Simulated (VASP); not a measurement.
# Si16O33 (a cell with a defect) in VASP: further runs

The runs below take Si16O33 (a cell with a defect) through single point, with r2SCAN, PBE.

Everything below comes from runs of VASP 6.6.1. Logs are shortened: lines on timing, memory, paths and dates and some standing lists are left out, and cuts for length are marked.

### 1 The cell of the first run

The cell holds a defect, 49 atoms: a = 10.098 Å, b = 10.098 Å, c = 10.098 Å, α = 119.58°, β = 119.58°, γ = 90.74°.

### 2 Single point, r2SCAN

POSCAR reads:

```
Si16O33
1.0
   -5.0813926900      5.0813926900      7.0944098900
    5.0813926900     -5.0813926900      7.0944098900
    5.0813926900      5.0813926900     -7.0944098900
Si O
16 33
Direct
    0.1340506900      0.1326666100      0.7571941200
    0.1215970700      0.5967919800      0.2283888800
    0.6304811800      0.1541049400      0.2661411600
    0.6053460400      0.6036565000      0.7282340400
    0.5087915800      0.3005132000      0.0412058200
    0.4930173900      0.7574674300      0.5049171500
    1.0075423400      0.2463550600      0.4999939300
    0.9833521800      0.7125302900     -0.0330121300
   -0.0214266700      0.2178229300     -0.0253836700
    0.0490453700      0.7659958600      0.5339624900
    0.4815366900      0.2321515500      0.4862786400
    0.5118477500      0.7774932400      0.0298429300
    0.1018269700      0.0882721400      0.2196925300
    0.1782974600      0.6220011000      0.7859668500
    0.5993006700      0.1244097400      0.7563125200
    0.6730935600      0.6864965200      0.3055015100
    0.0656497600      0.1290547900      0.8717971300
    0.0611657300      0.6452539900      0.3637554500
    0.5961329500      0.1714602600      0.4146564900
    0.5281928800      0.6527924500      0.8538849200
    0.1303891000      0.4302063200      0.6311233500
    0.0064476800      0.9009646200      0.0400794200
    0.5953400700      0.4922586100      0.1556616800
    0.4793745100      0.9364459100      0.6041909900
    0.3171408400      0.2599161700      0.8975822000
    0.3133747100      0.6222238900      0.3445850200
    0.8227731300      0.2353837600      0.3709149300
    0.7906374700      0.6199061000      0.8595764600
    0.2945351700      0.1198090700      0.3162932600
    0.3445699100      0.7040113600      0.9994376600
    0.7837259400      0.1299173200      0.8239639500
    0.8623364200      0.7330877600      0.4643473500
    0.0429792100      0.2035471300      0.1482654400
    0.1387569100      0.7342214500      0.6993396900
    0.5401059700      0.2238978400      0.6628228500
    0.6585829500      0.7727578400      0.2010696500
    0.0224970100      0.4081669700      0.0537150200
    0.1381240100      0.9540046000      0.6305295500
    0.4969195200      0.4184205400      0.5517049600
    0.5643167600      0.9640441400      0.0977486100
    0.0609656600      0.1256163600      0.3690349200
    0.0342098100      0.6254360200      0.8237875300
    0.5896337300      0.2040720100      0.9340539200
    0.5868639100      0.7534429200      0.4126965300
    0.5347727900      0.2508684700      0.1812254900
    0.5948739600      0.7213007300      0.6616838000
    1.0157777800      0.1866240300      0.6263774100
    1.0867455200      0.7069447600      0.1481474800
    0.3375635500      0.6923015200      0.7489685400
```

INCAR.step1 reads:

```
PREC     = Accurate       # precision mode
ENCUT    = 580            # plane-wave cutoff, eV
ISMEAR   = -1             # smearing method
SIGMA    = 0.01           # smearing width, eV
LREAL    = Auto         
LASPH    = True           # aspherical terms in the spheres
NELM     = 120            # most SCF steps
NBANDS   = 161            # bands
GGA      = PE             # functional
ALGO     = Normal         # electronic algorithm
EDIFF    = 1E-5           # SCF threshold, eV
LWAVE    = True           # write WAVECAR
LCHARG   = False          # write CHGCAR
GGA_COMPAT= False
```

INCAR.step2 reads:

```
PREC     = Accurate       # precision mode
ENCUT    = 580            # plane-wave cutoff, eV
EDIFF    = 1E-6           # SCF threshold, eV
ISMEAR   = -1             # smearing method
SIGMA    = 0.01           # smearing width, eV
LREAL    = Auto         
LASPH    = True           # aspherical terms in the spheres
NELM     = 120            # most SCF steps
ALGO     = Normal         # electronic algorithm
ISIF     = 2              # what is computed and relaxed
LWAVE    = False          # write WAVECAR
LCHARG   = True           # write CHGCAR
METAGGA  = R2SCAN         # meta-GGA
LMIXTAU  = True         
LELF     = True           # ELF
LVHAR    = True         
NBANDS   = 161            # bands
ISTART   = 1            
GGA_COMPAT= False
```

KPOINTS reads:

```
regular mesh
0
Gamma
  1 1 1
```

Potentials or basis: VASP PAW PBE potentials, release 64 (Si, O).

The run is started by

```sh
$ cat potpaw_PBE.64/Si/POTCAR potpaw_PBE.64/O/POTCAR > POTCAR
$ cp INCAR.step1 INCAR
$ mpirun -np 1 vasp_gam > vasp.out
$ cp INCAR.step2 INCAR
$ mpirun -np 1 vasp_gam > vasp.out
```

OUTCAR:

```text
PREC = Accurate
   ENCUT = 580
   EDIFF = 1E-6
   ISMEAR = -1
   LREAL = Auto
   LASPH = True
   NELM = 120
   ISIF = 2
   METAGGA = R2SCAN
   ISTART = 1

 ion  position               nearest neighbor table
   1  0.134  0.133  0.757-  25 1.62  47 1.62  17 1.63  38 1.63  10 3.05   7 3.07   9 3.10   5 3.12

   2  0.122  0.597  0.228-  37 1.62  48 1.62  26 1.62  18 1.63   6 3.09   8 3.12   9 3.13
   3  0.630  0.154  0.266-  27 1.62  40 1.63  19 1.63  45 1.63  11 3.07   5 3.08  12 3.11   7 3.13

   4  0.605  0.604  0.728-  46 1.61  39 1.61  28 1.62  20 1.68  11 3.07   6 3.12   8 3.13
   5  0.509  0.301  0.041-  23 1.61  43 1.62  25 1.62  45 1.63   3 3.08   1 3.12  15 3.14
   6  0.493  0.757  0.505-  44 1.61  26 1.62  24 1.63  46 1.63  15 3.04   2 3.09   4 3.12
   7  0.008  0.246  0.500-  21 1.62  27 1.63  47 1.63  41 1.63   1 3.07  13 3.12   3 3.13  14 3.13

   8  0.983  0.713  0.967-  42 1.62  22 1.63  48 1.63  28 1.65  13 3.11   2 3.12   4 3.13
   9  0.979  0.218  0.975-  31 1.63  37 1.63  33 1.63  17 1.63  13 3.10   1 3.10   2 3.13
  10  0.049  0.766  0.534-  18 1.61  32 1.61  38 1.62  34 1.66   1 3.05  16 3.13
  11  0.482  0.232  0.486-  29 1.62  35 1.63  19 1.63  39 1.63   4 3.07   3 3.07  15 3.13  13 3.14

  12  0.512  0.777  0.030-  40 1.62  30 1.65  36 1.66  20 1.69  49 2.12  14 2.78  16 3.06   3 3.11

  13  0.102  0.088  0.220-  22 1.62  29 1.63  41 1.63  33 1.63   9 3.10   8 3.11   7 3.12  11 3.14

  14  0.178  0.622  0.786-  21 1.63  30 1.67  42 1.67  34 1.69  49 2.01  12 2.78   7 3.13
  15  0.599  0.124  0.756-  43 1.62  31 1.63  35 1.63  24 1.63   6 3.04  11 3.13   5 3.14
  16  0.673  0.686  0.306-  44 1.62  23 1.62  36 1.63  32 1.63  12 3.06  10 3.13
  17  0.066  0.129  0.872-   1 1.63   9 1.63
  18  0.061  0.645  0.364-  10 1.61   2 1.63
  19  0.596  0.171  0.415-  11 1.63   3 1.63
  20  0.528  0.653  0.854-   4 1.68  12 1.69  49 1.85
  21  0.130  0.430  0.631-   7 1.62  14 1.63
  22  0.006  0.901  0.040-  13 1.62   8 1.63
  23  0.595  0.492  0.156-   5 1.61  16 1.62
  24  0.479  0.936  0.604-   6 1.63  15 1.63
  25  0.317  0.260  0.898-   1 1.62   5 1.62
  26  0.313  0.622  0.345-   6 1.62   2 1.62
  27  0.823  0.235  0.371-   3 1.62   7 1.63
  28  0.791  0.620  0.860-   4 1.62   8 1.65
  29  0.295  0.120  0.316-  11 1.62  13 1.63
  30  0.345  0.704  0.999-  12 1.65  14 1.67
  31  0.784  0.130  0.824-   9 1.63  15 1.63
  32  0.862  0.733  0.464-  10 1.61  16 1.63
  33  0.043  0.204  0.148-   9 1.63  13 1.63
  34  0.139  0.734  0.699-  10 1.66  14 1.69  49 1.92
  35  0.540  0.224  0.663-  11 1.63  15 1.63
  36  0.659  0.773  0.201-  16 1.63  12 1.66
  37  0.022  0.408  0.054-   2 1.62   9 1.63
  38  0.138  0.954  0.631-  10 1.62   1 1.63
[... 224 lines left out ...]
   ISIF   =      2    stress and relaxation
   ISYM   =      2    0-nonsym 1-usesym 2-fastsym
   POTIM  = 0.5000    time-step for ionic-motion
   TEBEG  =    0.0;   TEEND  =   0.0 temperature during run
   PSTRESS=    0.0 pullay stress
   NELECT =     262.0000    total number of electrons
   NUPDOWN=      -1.0000    fix difference up-down
   EMIN   =  10.00;   EMAX   =-10.00  energy-range for DOS
   EFERMI =   0.00;   METHOD = LEGACY
   ISMEAR =    -1;   SIGMA  =   0.01  broadening in eV -4-tet -1-fermi 0-gaus
   EFERMI_NEDOS =   21; number of points for ismear=-14 and -15
   IALGO  =     38    algorithm
   IMIX   =      4    mixing-type and parameters
     AMIX     =   0.40;   BMIX     =  1.00
     AMIX_MAG =   1.60;   BMIX_MAG =  1.00
  volume/ion in A,a.u.               =      14.95       100.91
  Fermi-wavevector in a.u.,A,eV,Ry     =   1.161969  2.195804 18.370215  1.350173
  Thomas-Fermi vector in A             =   2.298536
   LORBIT       =      0    0 simple, 1 ext, 2 COOP (PROOUT), +10 PAW based schemes
   METAGGA = R2SCAN    functional components
   LHFCALC =     F    Hartree Fock is set to
   AEXX    =    0.0000 exact exchange contribution
   IVDW    =     0    specifies the selected vdW correction
   LEPSILON=     F    determine dielectric tensor
   LRPA    =     F    only Hartree local field effects (RPA)
 non-spin polarized calculation
  energy-cutoff  :      580.00
  volume of cell :      732.73
 maximum number of plane-waves:     11620
 NGX is ok and might be reduce to    80
   NGX = 39   NGY = 39   NGZ = 39

 number of electron     262.0000003 magnetization

 Free energy of the ion-electron system (eV)
  ---------------------------------------------------
  ext. energy  EPLUGINS =         0.00000000
  ---------------------------------------------------
  free energy    TOTEN  =      -478.90833370 eV

  energy without entropy =     -478.90833370  energy(sigma->0) =     -478.90833370

 E-fermi :  -0.2160     XC(G=0):  -8.6199

 val. band max:       -0.5175518256   @ k =   0.0000   0.0000   0.0000
 cond. band min:       2.2899961507   @ k =   0.0000   0.0000   0.0000
 fundamental gap:      2.8075479763
 Fermi energy:        -0.2160257103

 k-point     1 :       0.0000    0.0000    0.0000
  band No.  band energies     occupation
      1     -21.3876      2.00000
      2     -20.8323      2.00000
      3     -20.7276      2.00000
      4     -20.5483      2.00000
      5     -20.4926      2.00000
      6     -20.2897      2.00000
[... 135 lines left out ...]
    142       8.6962      0.00000
    143       8.7120      0.00000
 [bands above 143 left out]

------------------------ aborting loop because EDIFF is reached ----------------------------------------

  FORCE on cell =-STRESS in cart. coord.  units (eV):
  Direction    XX          YY          ZZ          XY          YZ          ZX
  --------------------------------------------------------------------------------------
  -------------------------------------------------------------------------------------
  Total      -20.5329603    -22.5862131    -19.1821769      0.4664039     -0.2015617      1.9327761
  in kB      -44.8973145    -49.3869513    -41.9436952      1.0198376     -0.4407344      4.2262029
  external PRESSURE =     -45.4093204 kB  Pullay stress =       0.0000000 kB

 VOLUME and BASIS-vectors are now :
 -----------------------------------------------------------------------------
  energy-cutoff  :      580.00
  volume of cell :      732.73
      direct lattice vectors                 reciprocal lattice vectors
    -5.081392690  5.081392690  7.094409890     0.000000000  0.098398221  0.070478025
     5.081392690 -5.081392690  7.094409890     0.098398221  0.000000000  0.070478025
     5.081392690  5.081392690 -7.094409890     0.098398221  0.098398221  0.000000000

 POSITION                                       TOTAL-FORCE (eV/Angst)
 -----------------------------------------------------------------------------------
      3.84057      3.85463     -3.47964        -0.013084     -0.002330      0.001391
      3.57519     -1.25412      3.47626        -0.028468      0.004430     -0.008144
     -1.06829      3.77302      3.67806         0.041309     -0.005780      0.033870
      3.69186      3.70903      3.41077         0.037242      0.007806     -0.055163
     -0.84896      1.26773      5.44921         0.042304     -0.017845      0.034575
      3.90946      1.22191      5.28936         0.002994      0.000802      0.028735
[... 41 lines left out ...]
      3.90427     -2.39868      4.57975        -0.206127     -0.080202     -0.133648
      5.60837      2.00324      1.99280         0.000381      0.037347     -0.043621
 -----------------------------------------------------------------------------------
    total drift:                               -0.011412      0.005267      0.005656

  FREE ENERGIE OF THE ION-ELECTRON SYSTEM (eV)
  ---------------------------------------------------
  free  energy   TOTEN  =      -478.9083337045 eV

  energy  without entropy=     -478.9083337045  energy(sigma->0) =     -478.90833370
```

Run time: 42 min. Hardware: 1 thread of Intel Xeon 8259CL, shared host; peak memory 1.1 GiB.

What came out:

| Item | Value |
| --- | --- |
| Free energy | -478.9083 eV |
| Pressure | -4.5 GPa |
| Largest force | 0.586 eV/Å |
| Band gap on the k mesh | 2.81 eV |

Forces in eV/Å, atoms in the order of the input:
```
Si  -0.013 -0.002  0.001
Si  -0.028  0.004 -0.008
Si   0.041 -0.006  0.034
Si   0.037  0.008 -0.055
Si   0.042 -0.018  0.035
Si   0.003  0.001  0.029
Si  -0.024 -0.002 -0.025
Si   0.015 -0.041 -0.042
Si  -0.019 -0.017 -0.008
Si   0.017  0.040 -0.034
Si   0.011 -0.019 -0.002
Si  -0.006  0.291  0.068
Si  -0.031  0.003 -0.006
Si   0.095 -0.212 -0.139
Si   0.016 -0.005 -0.030
Si   0.046  0.048  0.018
O    0.140 -0.167  0.191
O    0.109  0.026  0.184
O    0.052 -0.299  0.089
O    0.140 -0.097  0.137
O    0.179 -0.076 -0.135
O    0.048  0.257 -0.070
O    0.082  0.046 -0.072
O   -0.116  0.259  0.187
O   -0.150  0.137 -0.168
O    0.262 -0.106  0.099
O   -0.068  0.133 -0.214
O    0.064 -0.149  0.214
O    0.242 -0.016 -0.002
O   -0.312 -0.266  0.419
O    0.218  0.006  0.000
O   -0.145 -0.103  0.177
O   -0.279 -0.004 -0.006
O   -0.221  0.069 -0.110
O   -0.256  0.013 -0.010
O   -0.009 -0.172 -0.307
O    0.045  0.214 -0.092
O    0.174 -0.083 -0.275
O    0.019  0.311 -0.037
O    0.097  0.129 -0.200
O    0.116 -0.161  0.189
O    0.160  0.175  0.105
O    0.036 -0.236  0.010
O   -0.128  0.038 -0.145
O   -0.250  0.083  0.140
O   -0.110 -0.144 -0.193
O   -0.135  0.156  0.238
O   -0.206 -0.080 -0.134
O    0.000  0.037 -0.044
```

Stress tensor (GPa, compression positive):
```
-4.49  0.10  0.42
 0.10 -4.94 -0.04
 0.42 -0.04 -4.19
```

Caveat: the k points lie up to 0.76 Å⁻¹ apart; the PAW data sets were made with another functional, which shifts forces and pressure a little.

[end of part 1 of 3]
